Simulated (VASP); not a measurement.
# Bi2Te3 (R-3m) in VASP: single point with PBE

Aim: the single point of Bi2Te3 with PBE.

Everything below comes from runs of VASP 6.6.1. Logs are shortened: lines on timing, memory, paths and dates and some standing lists are left out, and cuts for length are marked.

### 1 The cell of the first run

Symmetry: R-3m, No. 166, trigonal system. The conventional cell has a = 4.448 Å, b = 4.448 Å, c = 32.051 Å, α = 90.00°, β = 90.00°, γ = 120.00°. Bi (site symmetry 3m) has 6 Te at 3.09 to 3.29 Å within 4.1 Å. Within 4.6 Å of Te (site symmetry -3m) lie 6 Bi at 3.29 Å and 12 Te at 4.45 to 4.56 Å. Within 4.1 Å of Te (site symmetry 3m) lie 3 Bi at 3.09 Å and 3 Te at 4.06 Å.

### 2 Single point, PBE

INCAR

```
PREC = Accurate ; ENCUT = 520
EDIFF = 1E-7 ; ISMEAR = 0
SIGMA = 0.01 ; LREAL = F
LASPH = T ; NELM = 60
ALGO = Normal ; ISIF = 2
LWAVE = F ; LCHARG = F
GGA = PE ; NBANDS = 32
```

KPOINTS

```
Automatic mesh
0
Gamma
  9 9 9
```

POSCAR

```
Bi2Te3
1.0
    2.2240699035      1.2840673575     10.6836062534
   -2.2240699035      1.2840673575     10.6836062534
    0.0000000000     -2.5681347150     10.6836062534
Bi Te
2 3
Direct
    0.3974180605      0.3974180605      0.3974180605
    0.6025819395      0.6025819395      0.6025819395
    0.0000000000      0.0000000000      0.0000000000
    0.2156238351      0.2156238351      0.2156238351
    0.7843761649      0.7843761649      0.7843761649
```

Potentials or basis: VASP PAW PBE potentials, release 64 (Bi_d, Te).

On the command line:

```bash
$ cat potpaw_PBE.64/Bi_d/POTCAR potpaw_PBE.64/Te/POTCAR > POTCAR
$ mpirun -np 1 vasp_std > vasp.out
```

OUTCAR:

```text
PREC = Accurate
   ENCUT = 520
   EDIFF = 1E-7
   ISMEAR = 0
   LREAL = F
   LASPH = T
   NELM = 60
   ISIF = 2
   GGA = PE

 ion  position               nearest neighbor table
   1  0.397  0.397  0.397-   5 3.09   5 3.09   5 3.09   3 3.29   3 3.29   3 3.29
   2  0.603  0.603  0.603-   4 3.09   4 3.09   4 3.09   3 3.29   3 3.29   3 3.29
   3  0.000  0.000  0.000-   2 3.29   2 3.29   1 3.29   1 3.29   2 3.29   1 3.29
   4  0.216  0.216  0.216-   2 3.09   2 3.09   2 3.09
   5  0.784  0.784  0.784-   1 3.09   1 3.09   1 3.09

  LATTYP: Found a trigonal (rhomboedric) cell.
 ALAT       =    10.9879369534
 COS(alpha) =     0.9180602670

  Lattice vectors:

 A1 = (   2.2240699035,   1.2840673575,  10.6836062534)
 A2 = (  -2.2240699035,   1.2840673575,  10.6836062534)
 A3 = (   0.0000000000,  -2.5681347150,  10.6836062534)

Analysis of symmetry for initial positions (statically):
=====================================================================
 Subroutine PRICEL returns:
 Original cell was already a primitive cell.

 Routine SETGRP: Setting up the symmetry group for a
 trigonal (rhombohedral) supercell.

 Subroutine GETGRP returns: Found 12 space group operations
 (whereof 12 operations were pure point group operations)
 out of a pool of 12 trial point group operations.

The static configuration has the point symmetry D_3d.

Analysis of symmetry for dynamics (positions and initial velocities):
=====================================================================
 Subroutine PRICEL returns:
 Original cell was already a primitive cell.

 Routine SETGRP: Setting up the symmetry group for a
 trigonal (rhombohedral) supercell.

 Subroutine GETGRP returns: Found 12 space group operations
 (whereof 12 operations were pure point group operations)
 out of a pool of 12 trial point group operations.

The dynamic configuration has the point symmetry D_3d.

 Subroutine INISYM returns: Found 12 space group operations
 (whereof 12 operations are pure point group operations),
 and found     1 'primitive' translations

----------------------------------------------------------------------------------------

                                     Primitive cell

  volume of cell :     183.0650

  direct lattice vectors                    reciprocal lattice vectors
     2.224069903  1.284067357 10.683606253     0.224813078  0.129795891  0.031200451
    -2.224069903  1.284067357 10.683606253    -0.224813078  0.129795891  0.031200451
     0.000000000 -2.568134715 10.683606253     0.000000000 -0.259591782  0.031200451

  length of vectors
    10.987936953 10.987936953 10.987936953     0.261460057  0.261460057  0.261460057

  position of ions in fractional coordinates (direct lattice)
     0.397418061  0.397418061  0.397418061
     0.602581939  0.602581939  0.602581939
     0.000000000  0.000000000  0.000000000
     0.215623835  0.215623835  0.215623835
     0.784376165  0.784376165  0.784376165

  ion indices of the primitive-cell ions
   primitive index   ion index
                 1           1
                 2           2
                 3           3
                 4           4
                 5           5

----------------------------------------------------------------------------------------

 KPOINTS: Automatic mesh

Automatic generation of k-mesh.
 Grid dimensions read from file:
 generate k-points for:    9    9    9

 Generating k-lattice:

  Cartesian coordinates                     Fractional coordinates (reciprocal lattice)
     0.024979231  0.014421766  0.003466717     0.111111111  0.000000000 -0.000000000
    -0.024979231  0.014421766  0.003466717     0.000000000  0.111111111 -0.000000000
     0.000000000 -0.028843531  0.003466717    -0.000000000 -0.000000000  0.111111111

  Length of vectors
     0.029051117  0.029051117  0.029051117

  Shift w.r.t. Gamma in fractional coordinates (k-lattice)
     0.000000000  0.000000000  0.000000000

 Subroutine IBZKPT returns following result:
 ===========================================

 Found     85 irreducible k-points:

 Following reciprocal coordinates:
            Coordinates               Weight
  0.000000  0.000000  0.000000      1.000000
  0.111111 -0.000000  0.000000      6.000000
  0.222222 -0.000000  0.000000      6.000000
  0.333333 -0.000000  0.000000      6.000000
  0.444444 -0.000000  0.000000      6.000000
  0.111111  0.111111 -0.000000      6.000000
[... 16 lines left out ...]
 -0.333333  0.333333  0.000000      6.000000
  0.444444  0.444444  0.000000      6.000000
 [... further k-points ...]
   k-points           NKPTS =     85   k-points in BZ     NKDIM =     85   number of bands    NBANDS=     32
   number of dos      NEDOS =    301   number of ions     NIONS =      5
   total plane-waves  NPLWV = 592704
   dimension x,y,z NGX =    84 NGY =   84 NGZ =   84
   dimension x,y,z NGXF=   168 NGYF=  168 NGZF=  168
   ions per type =               2   3
   NGX,Y,Z   is equivalent  to a cutoff of  12.71, 12.71, 12.71 a.u.
   NGXF,Y,Z  is equivalent  to a cutoff of  25.42, 25.42, 25.42 a.u.
 SYSTEM =  unknown system
   PREC   = accura    normal or accurate (medium, high low for compatibility)
   ISTART =      0    job   : 0-new  1-cont  2-samecut
   ICHARG =      2    charge: 1-file 2-atom 10-const
   ISPIN  =      1    spin polarized calculation?
   LNONCOLLINEAR =      F non collinear calculations
   LSORBIT =      F    spin-orbit coupling
   LASPH  =      T    aspherical Exc in radial PAW
   ENCUT  =  520.0 eV  38.22 Ry    6.18 a.u.  20.43 20.43 20.43*2*pi/ulx,y,z
   NELM   =     60;   NELMIN=  2; NELMDL= -5     # of ELM steps
   EDIFF  = 0.1E-06   stopping-criterion for ELM
   LREAL  =      F    real-space projection
   EDIFFG = 0.1E-05   stopping-criterion for IOM
   NSW    =      0    number of steps for IOM
   IBRION =     -1    ionic relax: 0-MD 1-quasi-New 2-CG
   NFREE  =      0    steps in history (QN), initial steepest desc. (CG)
   ISIF   =      2    stress and relaxation
   ISYM   =      2    0-nonsym 1-usesym 2-fastsym
   POTIM  = 0.5000    time-step for ionic-motion
   TEBEG  =    0.0;   TEEND  =   0.0 temperature during run
   PSTRESS=    0.0 pullay stress
   NELECT =      48.0000    total number of electrons
   NUPDOWN=      -1.0000    fix difference up-down
   EMIN   =  10.00;   EMAX   =-10.00  energy-range for DOS
   EFERMI =   0.00;   METHOD = LEGACY
   ISMEAR =     0;   SIGMA  =   0.01  broadening in eV -4-tet -1-fermi 0-gaus
   EFERMI_NEDOS =   21; number of points for ismear=-14 and -15
   IALGO  =     38    algorithm
   IMIX   =      4    mixing-type and parameters
     AMIX     =   0.40;   BMIX     =  1.00
     AMIX_MAG =   1.60;   BMIX_MAG =  1.00
  volume/ion in A,a.u.               =      36.61       247.08
  Fermi-wavevector in a.u.,A,eV,Ry     =   1.047820  1.980093 14.938208  1.097927
  Thomas-Fermi vector in A             =   2.182716
   LORBIT       =      0    0 simple, 1 ext, 2 COOP (PROOUT), +10 PAW based schemes
   GGA     = PE    functional components
   LHFCALC =     F    Hartree Fock is set to
   AEXX    =    0.0000 exact exchange contribution
   IVDW    =     0    specifies the selected vdW correction
   LEPSILON=     F    determine dielectric tensor
   LRPA    =     F    only Hartree local field effects (RPA)
 non-spin polarized calculation
 Gauss-broadening in eV      SIGMA  =   0.01
  energy-cutoff  :      520.00
  volume of cell :      183.07
 maximum number of plane-waves:      4969
 NGX is ok and might be reduce to    84
   NGX = 41   NGY = 41   NGZ = 41

 number of electron      48.0000000 magnetization

 Free energy of the ion-electron system (eV)
  ---------------------------------------------------
  ext. energy  EPLUGINS =         0.00000000
  ---------------------------------------------------
  free energy    TOTEN  =       -18.40310305 eV

  energy without entropy =      -18.40310305  energy(sigma->0) =      -18.40310305

 E-fermi :   5.1461     XC(G=0):  -8.9332

 val. band max:        5.0473632924   @ k =   0.0000   0.0000   0.0000
 cond. band min:       5.5621523723   @ k =   0.0000   0.0000   0.0000
 fundamental gap:      0.5147890799
 Fermi energy:         5.1461449356

 k-point     1 :       0.0000    0.0000    0.0000
  band No.  band energies     occupation
      1     -17.8855      2.00000
      2     -17.8855      2.00000
      3     -17.8844      2.00000
      4     -17.8844      2.00000
      5     -17.8804      2.00000
      6     -17.8793      2.00000
[... 24 lines left out ...]
     31      10.2612      0.00000
     32      11.1467      0.00000

 k-point     2 :       0.1111   -0.0000    0.0000
  band No.  band energies     occupation
      1     -17.8863      2.00000
      2     -17.8851      2.00000
      3     -17.8844      2.00000
      4     -17.8833      2.00000
      5     -17.8796      2.00000
      6     -17.8786      2.00000
[... 24 lines left out ...]
     31      10.1122      0.00000
     32      10.4995      0.00000

 k-point     3 :       0.2222   -0.0000    0.0000
  band No.  band energies     occupation
      1     -17.8886      2.00000
      2     -17.8871      2.00000
      3     -17.8821      2.00000
      4     -17.8809      2.00000
      5     -17.8793      2.00000
      6     -17.8774      2.00000
[... 24 lines left out ...]
     31       9.4134      0.00000
     32      10.6904      0.00000

 k-point     4 :       0.3333   -0.0000    0.0000
  band No.  band energies     occupation
      1     -17.8915      2.00000
      2     -17.8897      2.00000
      3     -17.8810      2.00000
      4     -17.8806      2.00000
      5     -17.8793      2.00000
      6     -17.8786      2.00000
[... 24 lines left out ...]
     31       9.2405      0.00000
     32      10.7352      0.00000

 k-point     5 :       0.4444   -0.0000    0.0000
  band No.  band energies     occupation
      1     -17.8936      2.00000
      2     -17.8915      2.00000
      3     -17.8814      2.00000
      4     -17.8810      2.00000
      5     -17.8795      2.00000
      6     -17.8788      2.00000
[... 584 lines left out ...]
     31       9.2099      0.00000
     32      10.9348      0.00000

 k-point    22 :      -0.4444    0.3333    0.0000
  band No.  band energies     occupation
      1     -17.8900      2.00000
      2     -17.8887      2.00000
      3     -17.8839      2.00000
      4     -17.8812      2.00000
      5     -17.8784      2.00000
      6     -17.8771      2.00000
[... 24 lines left out ...]
     31       9.7417      0.00000
     32      11.2080      0.00000

 k-point    23 :      -0.3333    0.3333    0.0000
  band No.  band energies     occupation
      1     -17.8877      2.00000
      2     -17.8877      2.00000
      3     -17.8862      2.00000
      4     -17.8822      2.00000
      5     -17.8754      2.00000
      6     -17.8754      2.00000
[... 24 lines left out ...]
     31      10.7786      0.00000
     32      11.2660      0.00000

 k-point    24 :       0.4444    0.4444    0.0000
  band No.  band energies     occupation
      1     -17.8935      2.00000
      2     -17.8915      2.00000
      3     -17.8814      2.00000
      4     -17.8810      2.00000
      5     -17.8795      2.00000
      6     -17.8788      2.00000
[... 24 lines left out ...]
     31       9.7736      0.00000
     32      10.8494      0.00000

 [... further k-points ...]

------------------------ aborting loop because EDIFF is reached ----------------------------------------

  FORCE on cell =-STRESS in cart. coord.  units (eV):
  Direction    XX          YY          ZZ          XY          YZ          ZX
  --------------------------------------------------------------------------------------
  -------------------------------------------------------------------------------------
  Total       -0.0200099     -0.0200099     -0.0128315      0.0000000     -0.0000000      0.0000000
  in kB       -0.1751256     -0.1751256     -0.1123004      0.0000000     -0.0000000      0.0000000
  external PRESSURE =      -0.1541839 kB  Pullay stress =       0.0000000 kB

 VOLUME and BASIS-vectors are now :
 -----------------------------------------------------------------------------
  energy-cutoff  :      520.00
  volume of cell :      183.07
      direct lattice vectors                 reciprocal lattice vectors
     2.224069903  1.284067357 10.683606253     0.224813078  0.129795891  0.031200451
    -2.224069903  1.284067357 10.683606253    -0.224813078  0.129795891  0.031200451
     0.000000000 -2.568134715 10.683606253     0.000000000 -0.259591782  0.031200451

 POSITION                                       TOTAL-FORCE (eV/Angst)
 -----------------------------------------------------------------------------------
      0.00000      0.00000     12.73757         0.000000      0.000000     -0.008397
      0.00000      0.00000     19.31324         0.000000      0.000000      0.008397
      0.00000      0.00000      0.00000         0.000000     -0.000000      0.000000
      0.00000      0.00000      6.91092         0.000000     -0.000000     -0.009140
      0.00000      0.00000     25.13990         0.000000     -0.000000      0.009140
 -----------------------------------------------------------------------------------
    total drift:                                0.000000      0.000000      0.000000

  FREE ENERGIE OF THE ION-ELECTRON SYSTEM (eV)
  ---------------------------------------------------
  free  energy   TOTEN  =       -18.4031030464 eV

  energy  without entropy=      -18.4031030464  energy(sigma->0) =      -18.40310305
```

Wall time 69 min (1 thread of Intel Xeon Platinum 8175M at 2.50GHz (Skylake/Cascade Lake), shared host); peak memory 1.3 GiB.

What came out:

| Quantity | Value |
| --- | --- |
| Free energy | -18.4031 eV |
| Pressure | 0.0 GPa |
| Largest force | 0.009 eV/Å |
| Band gap on the k mesh | 0.51 eV |

Forces on the atoms (eV/Å):
```
Bi   0.000  0.000 -0.008
Bi   0.000  0.000  0.008
Te   0.000  0.000  0.000
Te   0.000  0.000 -0.009
Te   0.000  0.000  0.009
```

Caveat: semilocal functionals underestimate gaps, and a narrow one can read as zero; spin-orbit coupling is left out, which moves the levels of the heavy elements.
